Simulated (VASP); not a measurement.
# LaTl3 in VASP: further runs

LaTl3 is run at these levels: PBEsol; tasks: single point.

Everything below comes from runs of VASP 6.6.1. Logs are shortened: lines on timing, memory, paths and dates and some standing lists are left out, and cuts for length are marked.

## 1. The cell of the first run

It takes space group P4/mmm (No. 123, tetragonal). Conventional cell: a = 4.895 Å, b = 4.895 Å, c = 4.799 Å, α = 90.00°, β = 90.00°, γ = 90.00°. La (site symmetry 4/mmm) has 12 Tl at 3.43 to 3.46 Å within 4.5 Å. Tl (site symmetry mmm) has 4 La at 3.43 Å and 8 Tl at 3.43 to 3.46 Å within 4.5 Å. Tl (site symmetry 4/mmm) has 8 Tl at 3.43 Å and 4 La at 3.46 Å within 4.5 Å.

## 2. Single point, PBEsol (equal xx and yy strain of +2 %)

Input file INCAR:

```
SYSTEM = LaTl3
PREC = Accurate ; ENCUT = 520
EDIFF = 1E-6 ; ISMEAR = -1
SIGMA = 0.05 ; LREAL = .FALSE.
LASPH = .TRUE. ; NELM = 60
ALGO = Normal ; ISIF = 2
LWAVE = .FALSE. ; LCHARG = .FALSE.
GGA = PS ; NBANDS = 33
```

Input file KPOINTS:

```
regular mesh
0
G
  8 8 8
  0 0 0
```

Input file POSCAR:

```
LaTl3
1.0
    4.8949800000      0.0000000000      0.0000000000
    0.0000000000      4.8949800000      0.0000000000
    0.0000000000      0.0000000000      4.7990000000
La Tl
1 3
Direct
    0.0000000000      0.0000000000      0.0000000000
    0.0000000000      0.5000000000      0.5000000000
    0.5000000000      0.0000000000      0.5000000000
    0.5000000000      0.5000000000      0.0000000000
```

Potentials or basis: VASP PAW PBE potentials, release 64 (La, Tl_d).

Launch:

```bash
$ cat potpaw_PBE.64/La/POTCAR potpaw_PBE.64/Tl_d/POTCAR > POTCAR
$ mpirun -np 1 vasp_std > vasp.out
```

OUTCAR:

```text
SYSTEM = LaTl3
   PREC = Accurate
   ENCUT = 520
   EDIFF = 1E-6
   ISMEAR = -1
   LREAL = .FALSE.
   LASPH = .TRUE.
   NELM = 60
   ISIF = 2
   GGA = PS

 ion  position               nearest neighbor table
   1  0.000  0.000  0.000-   2 3.43   3 3.43   2 3.43   3 3.43   2 3.43   2 3.43   3 3.43   3 3.43
                             4 3.46   4 3.46   4 3.46   4 3.46
   2  0.000  0.500  0.500-   1 3.43   4 3.43   1 3.43   4 3.43   1 3.43   1 3.43   4 3.43   4 3.43
                             3 3.46   3 3.46   3 3.46   3 3.46
   3  0.500  0.000  0.500-   1 3.43   4 3.43   1 3.43   4 3.43   4 3.43   4 3.43   1 3.43   1 3.43
                             2 3.46   2 3.46   2 3.46   2 3.46
   4  0.500  0.500  0.000-   2 3.43   3 3.43   2 3.43   3 3.43   3 3.43   3 3.43   2 3.43   2 3.43
                             1 3.46   1 3.46   1 3.46   1 3.46

  LATTYP: Found a simple tetragonal cell.
 ALAT       =     4.8949800000
 C/A-ratio  =     0.9803921569

  Lattice vectors:

 A1 = (   4.8949800000,   0.0000000000,   0.0000000000)
 A2 = (   0.0000000000,   4.8949800000,   0.0000000000)
 A3 = (   0.0000000000,   0.0000000000,   4.7990000000)

Analysis of symmetry for initial positions (statically):
=====================================================================
 Subroutine PRICEL returns:
 Original cell was already a primitive cell.

 Routine SETGRP: Setting up the symmetry group for a
 simple tetragonal supercell.

 Subroutine GETGRP returns: Found 16 space group operations
 (whereof 16 operations were pure point group operations)
 out of a pool of 16 trial point group operations.

The static configuration has the point symmetry D_4h.

Analysis of symmetry for dynamics (positions and initial velocities):
=====================================================================
 Subroutine PRICEL returns:
 Original cell was already a primitive cell.

 Routine SETGRP: Setting up the symmetry group for a
 simple tetragonal supercell.

 Subroutine GETGRP returns: Found 16 space group operations
 (whereof 16 operations were pure point group operations)
 out of a pool of 16 trial point group operations.

The dynamic configuration has the point symmetry D_4h.

 Subroutine INISYM returns: Found 16 space group operations
 (whereof 16 operations are pure point group operations),
 and found     1 'primitive' translations

----------------------------------------------------------------------------------------

                                     Primitive cell

  volume of cell :     114.9880

  direct lattice vectors                    reciprocal lattice vectors
     4.894980000  0.000000000  0.000000000     0.204290927  0.000000000  0.000000000
     0.000000000  4.894980000  0.000000000     0.000000000  0.204290927  0.000000000
     0.000000000  0.000000000  4.799000000     0.000000000  0.000000000  0.208376745

  length of vectors
     4.894980000  4.894980000  4.799000000     0.204290927  0.204290927  0.208376745

  position of ions in fractional coordinates (direct lattice)
     0.000000000  0.000000000  0.000000000
     0.000000000  0.500000000  0.500000000
     0.500000000  0.000000000  0.500000000
     0.500000000  0.500000000  0.000000000

  ion indices of the primitive-cell ions
   primitive index   ion index
                 1           1
                 2           2
                 3           3
                 4           4

----------------------------------------------------------------------------------------

 KPOINTS: regular mesh

Automatic generation of k-mesh.
 Grid dimensions read from file:
 generate k-points for:    8    8    8

 Generating k-lattice:

  Cartesian coordinates                     Fractional coordinates (reciprocal lattice)
     0.025536366  0.000000000  0.000000000     0.125000000  0.000000000  0.000000000
     0.000000000  0.025536366  0.000000000     0.000000000  0.125000000  0.000000000
     0.000000000  0.000000000  0.026047093     0.000000000  0.000000000  0.125000000

  Length of vectors
     0.025536366  0.025536366  0.026047093

  Shift w.r.t. Gamma in fractional coordinates (k-lattice)
     0.000000000  0.000000000  0.000000000

 Subroutine IBZKPT returns following result:
 ===========================================

 Found     75 irreducible k-points:

 Following reciprocal coordinates:
            Coordinates               Weight
  0.000000  0.000000  0.000000      1.000000
  0.125000  0.000000  0.000000      4.000000
  0.250000  0.000000  0.000000      4.000000
  0.375000  0.000000  0.000000      4.000000
  0.500000  0.000000  0.000000      2.000000
  0.125000  0.125000  0.000000      4.000000
[... 16 lines left out ...]
  0.375000  0.125000  0.125000     16.000000
  0.500000  0.125000  0.125000      8.000000
 [... further k-points ...]
   k-points           NKPTS =     75   k-points in BZ     NKDIM =     75   number of bands    NBANDS=     33
   number of dos      NEDOS =    301   number of ions     NIONS =      4
   total plane-waves  NPLWV =  46656
   dimension x,y,z NGX =    36 NGY =   36 NGZ =   36
   dimension x,y,z NGXF=    72 NGYF=   72 NGZF=   72
   ions per type =               1   3
   NGX,Y,Z   is equivalent  to a cutoff of  12.23, 12.23, 12.47 a.u.
   NGXF,Y,Z  is equivalent  to a cutoff of  24.45, 24.45, 24.94 a.u.
 SYSTEM =  LaTl3
   PREC   = accura    normal or accurate (medium, high low for compatibility)
   ISTART =      0    job   : 0-new  1-cont  2-samecut
   ICHARG =      2    charge: 1-file 2-atom 10-const
   ISPIN  =      1    spin polarized calculation?
   LNONCOLLINEAR =      F non collinear calculations
   LSORBIT =      F    spin-orbit coupling
   LASPH  =      T    aspherical Exc in radial PAW
   ENCUT  =  520.0 eV  38.22 Ry    6.18 a.u.   9.10  9.10  8.92*2*pi/ulx,y,z
   NELM   =     60;   NELMIN=  2; NELMDL= -5     # of ELM steps
   EDIFF  = 0.1E-05   stopping-criterion for ELM
   LREAL  =      F    real-space projection
   EDIFFG = 0.1E-04   stopping-criterion for IOM
   NSW    =      0    number of steps for IOM
   IBRION =     -1    ionic relax: 0-MD 1-quasi-New 2-CG
   NFREE  =      0    steps in history (QN), initial steepest desc. (CG)
   ISIF   =      2    stress and relaxation
   ISYM   =      2    0-nonsym 1-usesym 2-fastsym
   POTIM  = 0.5000    time-step for ionic-motion
   TEBEG  =    0.0;   TEEND  =   0.0 temperature during run
   PSTRESS=    0.0 pullay stress
   NELECT =      50.0000    total number of electrons
   NUPDOWN=      -1.0000    fix difference up-down
   EMIN   =  10.00;   EMAX   =-10.00  energy-range for DOS
   EFERMI =   0.00;   METHOD = LEGACY
   ISMEAR =    -1;   SIGMA  =   0.05  broadening in eV -4-tet -1-fermi 0-gaus
   EFERMI_NEDOS =   21; number of points for ismear=-14 and -15
   IALGO  =     38    algorithm
   IMIX   =      4    mixing-type and parameters
     AMIX     =   0.40;   BMIX     =  1.00
     AMIX_MAG =   1.60;   BMIX_MAG =  1.00
  volume/ion in A,a.u.               =      28.75       193.99
  Fermi-wavevector in a.u.,A,eV,Ry     =   1.240264  2.343758 20.929211  1.538254
  Thomas-Fermi vector in A             =   2.374712
   LORBIT       =      0    0 simple, 1 ext, 2 COOP (PROOUT), +10 PAW based schemes
   GGA     = PS    functional components
   LHFCALC =     F    Hartree Fock is set to
   AEXX    =    0.0000 exact exchange contribution
   IVDW    =     0    specifies the selected vdW correction
   LEPSILON=     F    determine dielectric tensor
   LRPA    =     F    only Hartree local field effects (RPA)
 non-spin polarized calculation
  energy-cutoff  :      520.00
  volume of cell :      114.99
 maximum number of plane-waves:      3128
   NGX = 19   NGY = 19   NGZ = 17

 number of electron      50.0000000 magnetization

 Free energy of the ion-electron system (eV)
  ---------------------------------------------------
  ext. energy  EPLUGINS =         0.00000000
  ---------------------------------------------------
  free energy    TOTEN  =       -14.82862916 eV

  energy without entropy =      -14.80718448  energy(sigma->0) =      -14.81790682

 E-fermi :   7.3466     XC(G=0): -10.4827

 val. band max:        7.3412348875   @ k =   0.1250   0.1250   0.1250
 cond. band min:       7.3525777777   @ k =   0.1250   0.0000   0.1250
 fundamental gap:      0.0113428901
 Fermi energy:         7.3466038649

 k-point     1 :       0.0000    0.0000    0.0000
  band No.  band energies     occupation
      1     -25.4851      2.00000
      2      -9.2007      2.00000
      3      -9.2007      2.00000
      4      -9.1827      2.00000
      5      -4.3227      2.00000
      6      -4.3227      2.00000
[... 25 lines left out ...]
     32       9.4865      0.00000
     33       9.8020      0.00000

 k-point     2 :       0.1250    0.0000    0.0000
  band No.  band energies     occupation
      1     -25.4847      2.00000
      2      -9.2222      2.00000
      3      -9.2033      2.00000
      4      -9.1857      2.00000
      5      -4.3157      2.00000
      6      -4.2937      2.00000
[... 25 lines left out ...]
     32       9.4475      0.00000
     33       9.6871      0.00000

 k-point     3 :       0.2500    0.0000    0.0000
  band No.  band energies     occupation
      1     -25.4835      2.00000
      2      -9.2730      2.00000
      3      -9.2094      2.00000
      4      -9.1928      2.00000
      5      -4.2975      2.00000
      6      -4.2249      2.00000
[... 25 lines left out ...]
     32       9.4096      0.00000
     33       9.5211      0.00000

 k-point     4 :       0.3750    0.0000    0.0000
  band No.  band energies     occupation
      1     -25.4824      2.00000
      2      -9.3224      2.00000
      3      -9.2155      2.00000
      4      -9.2000      2.00000
      5      -4.2773      2.00000
      6      -4.1434      2.00000
[... 673 lines left out ...]
     32       9.3827      0.00000
     33       9.5540      0.00000

 k-point    23 :       0.3750    0.1250    0.1250
  band No.  band energies     occupation
      1     -25.4815      2.00000
      2      -9.3144      2.00000
      3      -9.2332      2.00000
      4      -9.2143      2.00000
      5      -4.2408      2.00000
      6      -4.1469      2.00000
[... 25 lines left out ...]
     32       9.3828      0.00000
     33       9.4846      0.00000

 k-point    24 :       0.5000    0.1250    0.1250
  band No.  band energies     occupation
      1     -25.4811      2.00000
      2      -9.3312      2.00000
      3      -9.2354      2.00000
      4      -9.2160      2.00000
      5      -4.2320      2.00000
      6      -4.0873      2.00000
[... 25 lines left out ...]
     32       9.3734      0.00000
     33       9.4546      0.00000

 [... further k-points ...]

------------------------ aborting loop because EDIFF is reached ----------------------------------------

  FORCE on cell =-STRESS in cart. coord.  units (eV):
  Direction    XX          YY          ZZ          XY          YZ          ZX
  --------------------------------------------------------------------------------------
  -------------------------------------------------------------------------------------
  Total       -1.6841933     -1.6841933     -1.2497464      0.0000000      0.0000000     -0.0000000
  in kB      -23.4665870    -23.4665870    -17.4132526      0.0000000      0.0000000     -0.0000000
  external PRESSURE =     -21.4488088 kB  Pullay stress =       0.0000000 kB

 VOLUME and BASIS-vectors are now :
 -----------------------------------------------------------------------------
  energy-cutoff  :      520.00
  volume of cell :      114.99
      direct lattice vectors                 reciprocal lattice vectors
     4.894980000  0.000000000  0.000000000     0.204290927  0.000000000  0.000000000
     0.000000000  4.894980000  0.000000000     0.000000000  0.204290927  0.000000000
     0.000000000  0.000000000  4.799000000     0.000000000  0.000000000  0.208376745

 POSITION                                       TOTAL-FORCE (eV/Angst)
 -----------------------------------------------------------------------------------
      0.00000      0.00000      0.00000         0.000000      0.000000      0.000000
      0.00000      2.44749      2.39950         0.000000      0.000000      0.000000
      2.44749      0.00000      2.39950         0.000000      0.000000      0.000000
      2.44749      2.44749      0.00000         0.000000      0.000000      0.000000
 -----------------------------------------------------------------------------------
    total drift:                                0.000000      0.000000      0.000000

  FREE ENERGIE OF THE ION-ELECTRON SYSTEM (eV)
  ---------------------------------------------------
  free  energy   TOTEN  =       -14.8286291583 eV

  energy  without entropy=      -14.8071844776  energy(sigma->0) =      -14.81790682
```

Run time: 3.7 min. Hardware: 1 thread of Intel Xeon Platinum 8259CL at 2.50GHz (Skylake/Cascade Lake), shared host; peak memory 0.4 GiB.

Results:

```
Free energy            : -14.8286 eV
Pressure               : -2.1 GPa
Band gap on the k mesh : zero (bands 25 and 26 overlap by 1.42 eV)
```

Stress tensor (GPa, compression positive):
```
-2.35  0.00  0.00
 0.00 -2.35  0.00
 0.00  0.00 -1.74
```

Caveat: the cell differs from its parent crystal (equal xx and yy strain of +2 %); the PAW data sets were made with another functional, which shifts forces and pressure a little; spin-orbit coupling is left out, which moves the levels of the heavy elements.

## 3. Single point, PBEsol (equal xy, yz and zx shear strains of -2 %)

Input file INCAR:

```
  PREC = Accurate
  ENCUT = 500
  EDIFF = 1E-6
  ISMEAR = -1
  SIGMA = 0.05
  LREAL = False
  LASPH = True
  NELM = 200
  ALGO = Normal
  ISIF = 2
  LWAVE = False
  LCHARG = False
  GGA = PS
  NBANDS = 33
  GGA_COMPAT = False
  LMAXMIX = 6
```

Input file KPOINTS:

```
Automatic mesh
0
Gamma
  8 8 8
```

Input file POSCAR:

```
LaTl3
1.0
    4.7990000000     -0.0479900000     -0.0479900000
   -0.0479900000      4.7990000000     -0.0479900000
   -0.0479900000     -0.0479900000      4.7990000000
La Tl
1 3
Direct
    0.0000000000      0.0000000000      0.0000000000
    0.0000000000      0.5000000000      0.5000000000
    0.5000000000      0.0000000000      0.5000000000
    0.5000000000      0.5000000000      0.0000000000
```

Potentials or basis: VASP PAW PBE potentials, release 64 (La, Tl_d).

Launch:

```bash
$ cat potpaw_PBE.64/La/POTCAR potpaw_PBE.64/Tl_d/POTCAR > POTCAR
$ mpirun -np 1 vasp_std > vasp.out
```

It took 5.5 min on 1 thread of Oxide Virtual Turin-like, shared host; peak memory 0.33 GiB.

Results (log left out):

```
Free energy            : -14.8508 eV
Pressure               : -0.2 GPa
Band gap on the k mesh : zero (bands 25 and 26 overlap by 1.39 eV)
```

Stress tensor (GPa, compression positive):
```
-0.18  0.63  0.63
 0.63 -0.18  0.63
 0.63  0.63 -0.18
```

Levels at points of the mesh, in eV from the Fermi level:
```csv
k point,band 23,band 24,band 25,band 26,band 27,band 28
"(0.00, 0.00, 0.00)",-0.99,-0.99,-0.80,1.50,1.55,1.55
"(0.50, 0.00, 0.00)",-1.23,-1.14,-0.76,1.35,1.38,1.68
"(0.50, 0.50, 0.00)",-2.93,-0.26,-0.18,1.12,1.52,1.53
"(0.50, 0.50, 0.50)",-3.10,-1.32,-1.32,-1.10,1.95,1.95
```

Caveat: the cell differs from its parent crystal (equal xy, yz and zx shear strains of -2 %); the PAW data sets were made with another functional, which shifts forces and pressure a little; spin-orbit coupling is left out, which moves the levels of the heavy elements.

## 4. Single point, PBEsol (equal xy, yz and zx shear strains of -1 %)

Input file INCAR:

```
PREC = Accurate ; ENCUT = 500
EDIFF = 1E-6 ; ISMEAR = -1
SIGMA = 0.05 ; LREAL = F
LASPH = T ; NELM = 200
ALGO = Normal ; ISIF = 2
LWAVE = F ; LCHARG = F
GGA = PS ; NBANDS = 33
GGA_COMPAT = F ; LMAXMIX = 6
```

KPOINTS is that of step 3.

Input file POSCAR:

```
LaTl3
1.0
    4.7990000000     -0.0239950000     -0.0239950000
   -0.0239950000      4.7990000000     -0.0239950000
   -0.0239950000     -0.0239950000      4.7990000000
La Tl
1 3
Direct
    0.0000000000      0.0000000000      0.0000000000
    0.0000000000      0.5000000000      0.5000000000
    0.5000000000      0.0000000000      0.5000000000
    0.5000000000      0.5000000000      0.0000000000
```

Launch:

```bash
$ cat potpaw_PBE.64/La/POTCAR potpaw_PBE.64/Tl_d/POTCAR > POTCAR
$ mpirun -np 1 vasp_std > vasp.out
```

Wall time 5 min (1 thread of Oxide Virtual Turin-like, shared host); peak memory 0.32 GiB.

Results (log left out):

| Property | Result |
| --- | --- |
| Free energy | -14.8607 eV |
| Pressure | -0.2 GPa |
| Band gap on the k mesh | zero (bands 25 and 26 overlap by 1.46 eV) |

Stress tensor (GPa, compression positive):
```
-0.23  0.32  0.32
 0.32 -0.23  0.32
 0.32  0.32 -0.23
```

Levels at points of the mesh, in eV from the Fermi level:
| k point | band 23 | band 24 | band 25 | band 26 | band 27 | band 28 |
| --- | --- | --- | --- | --- | --- | --- |
| (0.00, 0.00, 0.00) | -0.96 | -0.96 | -0.86 | 1.52 | 1.54 | 1.54 |
| (0.50, 0.00, 0.00) | -1.20 | -1.16 | -0.77 | 1.35 | 1.37 | 1.69 |
| (0.50, 0.50, 0.00) | -2.93 | -0.23 | -0.19 | 1.10 | 1.53 | 1.54 |
| (0.50, 0.50, 0.50) | -3.10 | -1.29 | -1.29 | -1.17 | 1.96 | 1.96 |

Caveat: the cell differs from its parent crystal (equal xy, yz and zx shear strains of -1 %); the PAW data sets were made with another functional, which shifts forces and pressure a little; spin-orbit coupling is left out, which moves the levels of the heavy elements.

## 5. Single point, PBEsol (equal xy, yz and zx shear strains of +1 %)

Input file INCAR:

```
SYSTEM = LaTl3
ALGO = Normal ; EDIFF = 1E-6
ENCUT = 500 ; GGA = PS
GGA_COMPAT = .FALSE. ; ISIF = 2
ISMEAR = -1 ; LASPH = .TRUE.
LCHARG = .TRUE. ; LELF = .TRUE.
LMAXMIX = 6 ; LREAL = .FALSE.
LVHAR = .TRUE. ; LWAVE = .FALSE.
NBANDS = 33 ; NELM = 200
PREC = Accurate ; SIGMA = 0.05
```

Input file KPOINTS:

```
k-points
0
G
  8 8 8
  0 0 0
```

Input file POSCAR:

```
LaTl3
1.0
    4.7990000000      0.0239950000      0.0239950000
    0.0239950000      4.7990000000      0.0239950000
    0.0239950000      0.0239950000      4.7990000000
La Tl
1 3
Direct
    0.0000000000      0.0000000000      0.0000000000
    0.0000000000      0.5000000000      0.5000000000
    0.5000000000      0.0000000000      0.5000000000
    0.5000000000      0.5000000000      0.0000000000
```

Launch:

```bash
$ cat potpaw_PBE.64/La/POTCAR potpaw_PBE.64/Tl_d/POTCAR > POTCAR
$ mpirun -np 1 vasp_std > vasp.out
```

Run time: 4.6 min. Hardware: 1 thread of Oxide Virtual Turin-like, shared host; peak memory 0.32 GiB.

The run converged. Its results:

* Free energy: -14.8607 eV
* Pressure: -0.2 GPa
* Band gap on the k mesh: zero (bands 25 and 26 overlap by 1.51 eV)

Stress tensor (GPa, compression positive):
```
-0.23 -0.33 -0.33
-0.33 -0.23 -0.33
-0.33 -0.33 -0.23
```

Levels at points of the mesh, in eV from the Fermi level:
```tsv
k point	band 21	band 22	band 23	band 24	band 25	band 26	band 27	band 28	band 29	band 30
(0.00, 0.00, 0.00)	-4.06	-4.06	-0.99	-0.90	-0.90	1.53	1.53	1.55	2.02	2.27
(0.50, 0.00, 0.00)	-7.14	-3.56	-1.20	-1.16	-0.77	1.35	1.37	1.69	1.82	2.02
(0.50, 0.50, 0.00)	-5.94	-5.84	-2.93	-0.23	-0.18	1.10	1.52	1.55	1.61	2.01
(0.50, 0.50, 0.50)	-5.79	-5.79	-3.10	-1.32	-1.21	-1.21	1.95	1.96	1.96	2.02
```

Caveat: the cell differs from its parent crystal (equal xy, yz and zx shear strains of +1 %); the PAW data sets were made with another functional, which shifts forces and pressure a little; spin-orbit coupling is left out, which moves the levels of the heavy elements.

(Continued in part 2 of 2.)

The gap in the log of VASP goes by the Fermi energy; the results here count the filled bands.